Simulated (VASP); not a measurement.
# YSn3 (Fm-3m) in VASP: a series of runs

YSn3 is run at these levels: r2SCAN; tasks: single point.

All numbers are computed with VASP 6.6.1; they aren't measurements. Logs are shortened: lines on timing, memory, paths and dates and some standing lists are left out, and cuts for length are marked.

## 1. The cell of the first run

The structure is cubic, space group Fm-3m (No. 225). Conventional cell: a = 7.775 Å, b = 7.775 Å, c = 7.775 Å, α = 90.00°, β = 90.00°, γ = 90.00°. Y (site symmetry m-3m) has 14 Sn at 3.37 to 3.89 Å within 4.4 Å. Sn (site symmetry m-3m) has 8 Sn at 3.37 Å and 6 Y at 3.89 Å within 4.4 Å. Within 4.4 Å of Sn (site symmetry -43m) lie 4 Y at 3.37 Å and 10 Sn at 3.37 to 3.89 Å.

## 2. Single point, r2SCAN

Contents of POSCAR:

```
YSn3
1.0
    0.0000000000      3.8875421524      3.8875421524
    3.8875421524      0.0000000000      3.8875421524
    3.8875421524      3.8875421524      0.0000000000
Y Sn
1 3
Direct
    0.0000000000      0.0000000000      0.0000000000
    0.5000000000      0.5000000000      0.5000000000
    0.2500000000      0.2500000000      0.2500000000
    0.7500000000      0.7500000000      0.7500000000
```

Contents of INCAR.step1:

```
SYSTEM = YSn3
PREC     = Accurate       ! precision mode
ENCUT    = 520            ! plane-wave cutoff, eV
ISMEAR   = -1             ! smearing method
SIGMA    = 0.1            ! smearing width, eV
LREAL    = .False.        ! projectors in reciprocal space
LASPH    = .True.         ! aspherical terms in the spheres
NELM     = 100            ! most SCF steps
NBANDS   = 34             ! bands
GGA      = PE             ! functional
ALGO     = Normal         ! electronic algorithm
EDIFF    = 1E-4           ! SCF threshold, eV
LWAVE    = .True.         ! write WAVECAR
LCHARG   = .False.        ! write CHGCAR
```

Contents of INCAR.step2:

```
SYSTEM = YSn3
PREC     = Accurate       ! precision mode
ENCUT    = 520            ! plane-wave cutoff, eV
EDIFF    = 1E-6           ! SCF threshold, eV
ISMEAR   = -1             ! smearing method
SIGMA    = 0.1            ! smearing width, eV
LREAL    = .False.        ! projectors in reciprocal space
LASPH    = .True.         ! aspherical terms in the spheres
NELM     = 100            ! most SCF steps
ALGO     = Normal         ! electronic algorithm
ISIF     = 2              ! what is computed and relaxed
LWAVE    = .False.        ! write WAVECAR
LCHARG   = .True.         ! write CHGCAR
METAGGA  = R2SCAN         ! meta-GGA
LMIXTAU  = .True.       
LELF     = .True.         ! ELF
LVHAR    = .True.       
NBANDS   = 34             ! bands
ISTART   = 1
```

Contents of KPOINTS:

```
Automatic mesh
0
Gamma
  5 5 5
  0 0 0
```

Potentials or basis: VASP PAW PBE potentials, release 64 (Y_sv, Sn_d).

Launch:

```console
cat potpaw_PBE.64/Y_sv/POTCAR potpaw_PBE.64/Sn_d/POTCAR > POTCAR
cp INCAR.step1 INCAR
mpirun -np 1 vasp_std > vasp.out
cp INCAR.step2 INCAR
mpirun -np 1 vasp_std > vasp.out
```

OUTCAR:

```text
SYSTEM = YSn3
   PREC = Accurate
   ENCUT = 520
   EDIFF = 1E-6
   ISMEAR = -1
   LREAL = .False.
   LASPH = .True.
   NELM = 100
   ISIF = 2
   METAGGA = R2SCAN
   ISTART = 1

 ion  position               nearest neighbor table
   1  0.000  0.000  0.000-   4 3.37   4 3.37   4 3.37   3 3.37   4 3.37   3 3.37   3 3.37   3 3.37
                             2 3.89   2 3.89   2 3.89   2 3.89   2 3.89   2 3.89
   2  0.500  0.500  0.500-   3 3.37   3 3.37   3 3.37   3 3.37   4 3.37   4 3.37   4 3.37   4 3.37
                             1 3.89   1 3.89   1 3.89   1 3.89   1 3.89   1 3.89
   3  0.250  0.250  0.250-   1 3.37   1 3.37   1 3.37   1 3.37   2 3.37   2 3.37   2 3.37   2 3.37

   4  0.750  0.750  0.750-   2 3.37   2 3.37   2 3.37   1 3.37   2 3.37   1 3.37   1 3.37   1 3.37

  LATTYP: Found a face centered cubic cell.
 ALAT       =     7.7750843048

  Lattice vectors:

 A1 = (   0.0000000000,   3.8875421524,   3.8875421524)
 A2 = (   3.8875421524,   0.0000000000,   3.8875421524)
 A3 = (   3.8875421524,   3.8875421524,   0.0000000000)

Analysis of symmetry for initial positions (statically):
=====================================================================
 Subroutine PRICEL returns:
 Original cell was already a primitive cell.

 Routine SETGRP: Setting up the symmetry group for a
 face centered cubic supercell.

 Subroutine GETGRP returns: Found 48 space group operations
 (whereof 48 operations were pure point group operations)
 out of a pool of 48 trial point group operations.

The static configuration has the point symmetry O_h .

Analysis of symmetry for dynamics (positions and initial velocities):
=====================================================================
 Subroutine PRICEL returns:
 Original cell was already a primitive cell.

 Routine SETGRP: Setting up the symmetry group for a
 face centered cubic supercell.

 Subroutine GETGRP returns: Found 48 space group operations
 (whereof 48 operations were pure point group operations)
 out of a pool of 48 trial point group operations.

The dynamic configuration has the point symmetry O_h .

 Subroutine INISYM returns: Found 48 space group operations
 (whereof 48 operations are pure point group operations),
 and found     1 'primitive' translations

----------------------------------------------------------------------------------------
[... 79 lines left out ...]
   LASPH  =      T    aspherical Exc in radial PAW
   ENCUT  =  520.0 eV  38.22 Ry    6.18 a.u.  10.22 10.22 10.22*2*pi/ulx,y,z
   NELM   =    100;   NELMIN=  2; NELMDL=  0     # of ELM steps
   EDIFF  = 0.1E-05   stopping-criterion for ELM
   LREAL  =      F    real-space projection
   EDIFFG = 0.1E-04   stopping-criterion for IOM
   NSW    =      0    number of steps for IOM
   IBRION =     -1    ionic relax: 0-MD 1-quasi-New 2-CG
   NFREE  =      0    steps in history (QN), initial steepest desc. (CG)
   ISIF   =      2    stress and relaxation
   ISYM   =      2    0-nonsym 1-usesym 2-fastsym
   POTIM  = 0.5000    time-step for ionic-motion
   TEBEG  =    0.0;   TEEND  =   0.0 temperature during run
   PSTRESS=    0.0 pullay stress
   NELECT =      53.0000    total number of electrons
   NUPDOWN=      -1.0000    fix difference up-down
   EMIN   =  10.00;   EMAX   =-10.00  energy-range for DOS
   EFERMI =   0.00;   METHOD = LEGACY
   ISMEAR =    -1;   SIGMA  =   0.10  broadening in eV -4-tet -1-fermi 0-gaus
   EFERMI_NEDOS =   21; number of points for ismear=-14 and -15
   IALGO  =     38    algorithm
   IMIX   =      4    mixing-type and parameters
     AMIX     =   0.40;   BMIX     =  1.00
     AMIX_MAG =   1.60;   BMIX_MAG =  1.00
  volume/ion in A,a.u.               =      29.38       198.24
  Fermi-wavevector in a.u.,A,eV,Ry     =   1.255495  2.372542 21.446426  1.576268
  Thomas-Fermi vector in A             =   2.389249
   LORBIT       =      0    0 simple, 1 ext, 2 COOP (PROOUT), +10 PAW based schemes
   METAGGA = R2SCAN    functional components
   LHFCALC =     F    Hartree Fock is set to
   AEXX    =    0.0000 exact exchange contribution
   IVDW    =     0    specifies the selected vdW correction
   LEPSILON=     F    determine dielectric tensor
   LRPA    =     F    only Hartree local field effects (RPA)
 non-spin polarized calculation
  energy-cutoff  :      520.00
  volume of cell :      117.50
 maximum number of plane-waves:      3187
 NGX is ok and might be reduce to    42
   NGX = 21   NGY = 21   NGZ = 21

 number of electron      53.0000014 magnetization

 Free energy of the ion-electron system (eV)
  ---------------------------------------------------
  ext. energy  EPLUGINS =         0.00000000
  ---------------------------------------------------
  free energy    TOTEN  =       -94.94705019 eV

  energy without entropy =      -94.83737378  energy(sigma->0) =      -94.89221198

 E-fermi :   6.5187     XC(G=0): -10.7872

 val. band max:        6.4855067246   @ k =  -0.4000   0.4000   0.0000
 cond. band min:       6.5579871406   @ k =   0.4000   0.2000   0.0000
 fundamental gap:      0.0724804161
 Fermi energy:         6.5187446935

 k-point     1 :       0.0000    0.0000    0.0000
  band No.  band energies     occupation
      1     -38.7220      2.00000
      2     -18.0293      2.00000
      3     -18.0293      2.00000
      4     -18.0293      2.00000
      5     -15.7264      2.00000
      6     -15.7264      2.00000
[... 359 lines left out ...]
     33      10.1923      0.00000
     34      10.5522      0.00000

------------------------ aborting loop because EDIFF is reached ----------------------------------------

  FORCE on cell =-STRESS in cart. coord.  units (eV):
  Direction    XX          YY          ZZ          XY          YZ          ZX
  --------------------------------------------------------------------------------------
  -------------------------------------------------------------------------------------
  Total       -2.2685936     -2.2685936     -2.2685936      0.0000000      0.0000000     -0.0000000
  in kB      -30.9322815    -30.9322815    -30.9322815      0.0000000      0.0000000     -0.0000000
  external PRESSURE =     -30.9322815 kB  Pullay stress =       0.0000000 kB

 VOLUME and BASIS-vectors are now :
 -----------------------------------------------------------------------------
  energy-cutoff  :      520.00
  volume of cell :      117.50
      direct lattice vectors                 reciprocal lattice vectors
     0.000000000  3.887542152  3.887542152    -0.128615969  0.128615969  0.128615969
     3.887542152  0.000000000  3.887542152     0.128615969 -0.128615969  0.128615969
     3.887542152  3.887542152  0.000000000     0.128615969  0.128615969 -0.128615969

 POSITION                                       TOTAL-FORCE (eV/Angst)
 -----------------------------------------------------------------------------------
      0.00000      0.00000      0.00000        -0.000000      0.000000     -0.000000
      3.88754      3.88754      3.88754        -0.000000      0.000000     -0.000000
      1.94377      1.94377      1.94377        -0.000000     -0.000000     -0.000000
      5.83131      5.83131      5.83131         0.000000      0.000000      0.000000
 -----------------------------------------------------------------------------------
    total drift:                               -0.000000     -0.000000      0.000000

  FREE ENERGIE OF THE ION-ELECTRON SYSTEM (eV)
  ---------------------------------------------------
  free  energy   TOTEN  =       -94.9470501930 eV

  energy  without entropy=      -94.8373737754  energy(sigma->0) =      -94.89221198
```

OUTCAR.step1:

```text
SYSTEM = YSn3
   PREC = Accurate
   ENCUT = 520
   ISMEAR = -1
   LREAL = .False.
   LASPH = .True.
   NELM = 100
[... 583 lines left out ...]
      3.88754      3.88754      3.88754         0.000000      0.000000      0.000000
      1.94377      1.94377      1.94377         0.000000      0.000000      0.000000
      5.83131      5.83131      5.83131        -0.000000     -0.000000     -0.000000
 -----------------------------------------------------------------------------------
    total drift:                               -0.000000     -0.000000      0.000000

  FREE ENERGIE OF THE ION-ELECTRON SYSTEM (eV)
  ---------------------------------------------------
  free  energy   TOTEN  =       -18.7473812484 eV

  energy  without entropy=      -18.6373027372  energy(sigma->0) =      -18.69234199
```

OSZICAR.step1:

```text
N       E                     dE             d eps       ncg     rms          rms(c)
DAV:   1     0.494135589758E+03    0.49414E+03   -0.26968E+04   698   0.222E+03
DAV:   2     0.429520748148E+02   -0.45118E+03   -0.44283E+03   680   0.543E+02
DAV:   3    -0.163394425537E+02   -0.59292E+02   -0.58476E+02   840   0.176E+02
DAV:   4    -0.193327846889E+02   -0.29933E+01   -0.29766E+01   936   0.387E+01
DAV:   5    -0.194702808730E+02   -0.13750E+00   -0.13732E+00  1076   0.694E+00    0.172E+01
DAV:   6    -0.187765934968E+02    0.69369E+00   -0.12065E+00   988   0.104E+01    0.124E+01
DAV:   7    -0.187833197760E+02   -0.67263E-02   -0.13783E+00   866   0.759E+00    0.472E+00
DAV:   8    -0.188087826487E+02   -0.25463E-01   -0.10331E+00   752   0.472E+00    0.155E+00
DAV:   9    -0.187496960878E+02    0.59087E-01   -0.36423E-01   860   0.306E+00    0.403E-01
DAV:  10    -0.187471876974E+02    0.25084E-02   -0.26182E-02   754   0.940E-01    0.669E-01
DAV:  11    -0.187474122084E+02   -0.22451E-03   -0.32870E-03   854   0.282E-01    0.153E-01
DAV:  12    -0.187473812484E+02    0.30960E-04   -0.44063E-04   758   0.162E-01
   1 F= -.18747381E+02 E0= -.18692342E+02  d E =-.110079E+00
```

It took 4.3 min on 1 thread of Intel Xeon Platinum 8488C (Sapphire Rapids), shared host; peak memory 0.3 GiB.

What came out:

| Item | Value |
| --- | --- |
| Free energy | -94.9471 eV |
| Pressure | -3.1 GPa |
| Band gap on the k mesh | zero (an odd number of electrons rules out a gap without spin polarisation) |

Caveat: the cell stands under tension; the PAW data sets were made with another functional, which shifts forces and pressure a little; spin-orbit coupling is left out, which moves the levels of the heavy elements.

## 3. Single point, r2SCAN

This run uses another cell than the first one, of 30.12 Å³/atom.

Contents of POSCAR:

```
YSn3
1.0
    0.0000000000      3.9200753984      3.9200753984
    3.9200753984      0.0000000000      3.9200753984
    3.9200753984      3.9200753984      0.0000000000
Y Sn
1 3
Direct
    0.0000000000      0.0000000000      0.0000000000
    0.5000000000      0.5000000000      0.5000000000
    0.2500000000      0.2500000000      0.2500000000
    0.7500000000      0.7500000000      0.7500000000
```

Contents of INCAR.step1:

```
PREC = Accurate
ENCUT = 520
ISMEAR = -1
SIGMA = 0.1
LREAL = False
LASPH = True
NELM = 60
NBANDS = 34
GGA = PE
ALGO = Normal
EDIFF = 1E-4
LWAVE = True
LCHARG = False
```

Contents of INCAR.step2:

```
PREC = Accurate
ENCUT = 520
EDIFF = 1E-7
ISMEAR = -1
SIGMA = 0.1
LREAL = False
LASPH = True
NELM = 60
ALGO = Normal
ISIF = 2
LWAVE = False
LCHARG = True
METAGGA = R2SCAN
LMIXTAU = True
LELF = True
LVHAR = True
NBANDS = 34
ISTART = 1
```

Contents of KPOINTS:

```
regular mesh
0
Gamma
  5 5 5
```

Potentials or basis: VASP PAW PBE potentials, release 64 (Y_sv, Sn_d).

Launch:

```console
cat potpaw_PBE.64/Y_sv/POTCAR potpaw_PBE.64/Sn_d/POTCAR > POTCAR
cp INCAR.step1 INCAR
mpirun -np 1 vasp_std > vasp.out
cp INCAR.step2 INCAR
mpirun -np 1 vasp_std > vasp.out
```

OUTCAR:

```text
PREC = Accurate
   ENCUT = 520
   EDIFF = 1E-7
   ISMEAR = -1
   LREAL = False
   LASPH = True
   NELM = 60
   ISIF = 2
   METAGGA = R2SCAN
   ISTART = 1

 ion  position               nearest neighbor table
   1  0.000  0.000  0.000-   4 3.39   4 3.39   4 3.39   3 3.39   4 3.39   3 3.39   3 3.39   3 3.39
                             2 3.92   2 3.92   2 3.92   2 3.92   2 3.92   2 3.92
   2  0.500  0.500  0.500-   3 3.39   3 3.39   3 3.39   3 3.39   4 3.39   4 3.39   4 3.39   4 3.39
                             1 3.92   1 3.92   1 3.92   1 3.92   1 3.92   1 3.92
   3  0.250  0.250  0.250-   1 3.39   1 3.39   1 3.39   1 3.39   2 3.39   2 3.39   2 3.39   2 3.39

   4  0.750  0.750  0.750-   2 3.39   2 3.39   2 3.39   1 3.39   2 3.39   1 3.39   1 3.39   1 3.39

  LATTYP: Found a face centered cubic cell.
 ALAT       =     7.8401507968

  Lattice vectors:

 A1 = (   0.0000000000,   3.9200753984,   3.9200753984)
 A2 = (   3.9200753984,   0.0000000000,   3.9200753984)
 A3 = (   3.9200753984,   3.9200753984,   0.0000000000)

Analysis of symmetry for initial positions (statically):
=====================================================================
 Subroutine PRICEL returns:
 Original cell was already a primitive cell.

[... 161 lines left out ...]
 cond. band min:       6.2980044884   @ k =   0.4000   0.2000   0.0000
 fundamental gap:      0.0430168209
 Fermi energy:         6.2724694836

 k-point     1 :       0.0000    0.0000    0.0000
  band No.  band energies     occupation
      1     -39.0435      2.00000
      2     -18.3393      2.00000
      3     -18.3393      2.00000
      4     -18.3393      2.00000
      5     -15.9646      2.00000
      6     -15.9646      2.00000
[... 359 lines left out ...]
     33       9.8538      0.00000
     34      10.2112      0.00000

------------------------ aborting loop because EDIFF is reached ----------------------------------------

  FORCE on cell =-STRESS in cart. coord.  units (eV):
  Direction    XX          YY          ZZ          XY          YZ          ZX
  --------------------------------------------------------------------------------------
  -------------------------------------------------------------------------------------
  Total       -3.0799195     -3.0799195     -3.0799195      0.0000000      0.0000000      0.0000000
  in kB      -40.9578061    -40.9578061    -40.9578061      0.0000000      0.0000000      0.0000000
  external PRESSURE =     -40.9578061 kB  Pullay stress =       0.0000000 kB

 VOLUME and BASIS-vectors are now :
 -----------------------------------------------------------------------------
  energy-cutoff  :      520.00
  volume of cell :      120.48
      direct lattice vectors                 reciprocal lattice vectors
     0.000000000  3.920075398  3.920075398    -0.127548567  0.127548567  0.127548567
     3.920075398  0.000000000  3.920075398     0.127548567 -0.127548567  0.127548567
     3.920075398  3.920075398  0.000000000     0.127548567  0.127548567 -0.127548567

 POSITION                                       TOTAL-FORCE (eV/Angst)
 -----------------------------------------------------------------------------------
      0.00000      0.00000      0.00000        -0.000000      0.000000     -0.000000
      3.92008      3.92008      3.92008        -0.000000      0.000000     -0.000000
      1.96004      1.96004      1.96004        -0.000000     -0.000000     -0.000000
      5.88011      5.88011      5.88011         0.000000      0.000000      0.000000
 -----------------------------------------------------------------------------------
    total drift:                               -0.000000     -0.000000      0.000000

  FREE ENERGIE OF THE ION-ELECTRON SYSTEM (eV)
  ---------------------------------------------------
  free  energy   TOTEN  =       -94.8813339914 eV

  energy  without entropy=      -94.7726251694  energy(sigma->0) =      -94.82697958
```

OSZICAR.step1:

```text
N       E                     dE             d eps       ncg     rms          rms(c)
DAV:   1     0.499245722221E+03    0.49925E+03   -0.26645E+04   688   0.220E+03
DAV:   2     0.456651657026E+02   -0.45358E+03   -0.44556E+03   688   0.540E+02
DAV:   3    -0.162378538049E+02   -0.61903E+02   -0.60977E+02   856   0.178E+02
DAV:   4    -0.193155712834E+02   -0.30777E+01   -0.30548E+01   958   0.396E+01
DAV:   5    -0.194525937284E+02   -0.13702E+00   -0.13686E+00  1078   0.698E+00    0.166E+01
DAV:   6    -0.187318912250E+02    0.72070E+00   -0.12842E+00   970   0.101E+01    0.121E+01
DAV:   7    -0.187309529736E+02    0.93825E-03   -0.13317E+00   874   0.707E+00    0.485E+00
DAV:   8    -0.187683200999E+02   -0.37367E-01   -0.10942E+00   752   0.455E+00    0.170E+00
DAV:   9    -0.186995177545E+02    0.68802E-01   -0.41127E-01   866   0.292E+00    0.397E-01
DAV:  10    -0.186971755614E+02    0.23422E-02   -0.29560E-02   770   0.919E-01    0.639E-01
DAV:  11    -0.186973709031E+02   -0.19534E-03   -0.34946E-03   880   0.286E-01    0.183E-01
DAV:  12    -0.186973438736E+02    0.27029E-04   -0.48169E-04   754   0.160E-01
   1 F= -.18697344E+02 E0= -.18642570E+02  d E =-.109548E+00
```

It took 5.2 min on 1 thread of Intel Xeon Platinum 8488C (Sapphire Rapids), shared host; peak memory 0.3 GiB.

Results:

```yaml
Free_energy: -94.8813 eV
Pressure: -4.1 GPa
Band_gap_on_the_k_mesh: zero (an odd number of electrons rules out a gap without spin polarisation)
```

Caveat: the cell stands under tension; the PAW data sets were made with another functional, which shifts forces and pressure a little; spin-orbit coupling is left out, which moves the levels of the heavy elements.

The gap in the log of VASP goes by the Fermi energy; the results here count the filled bands.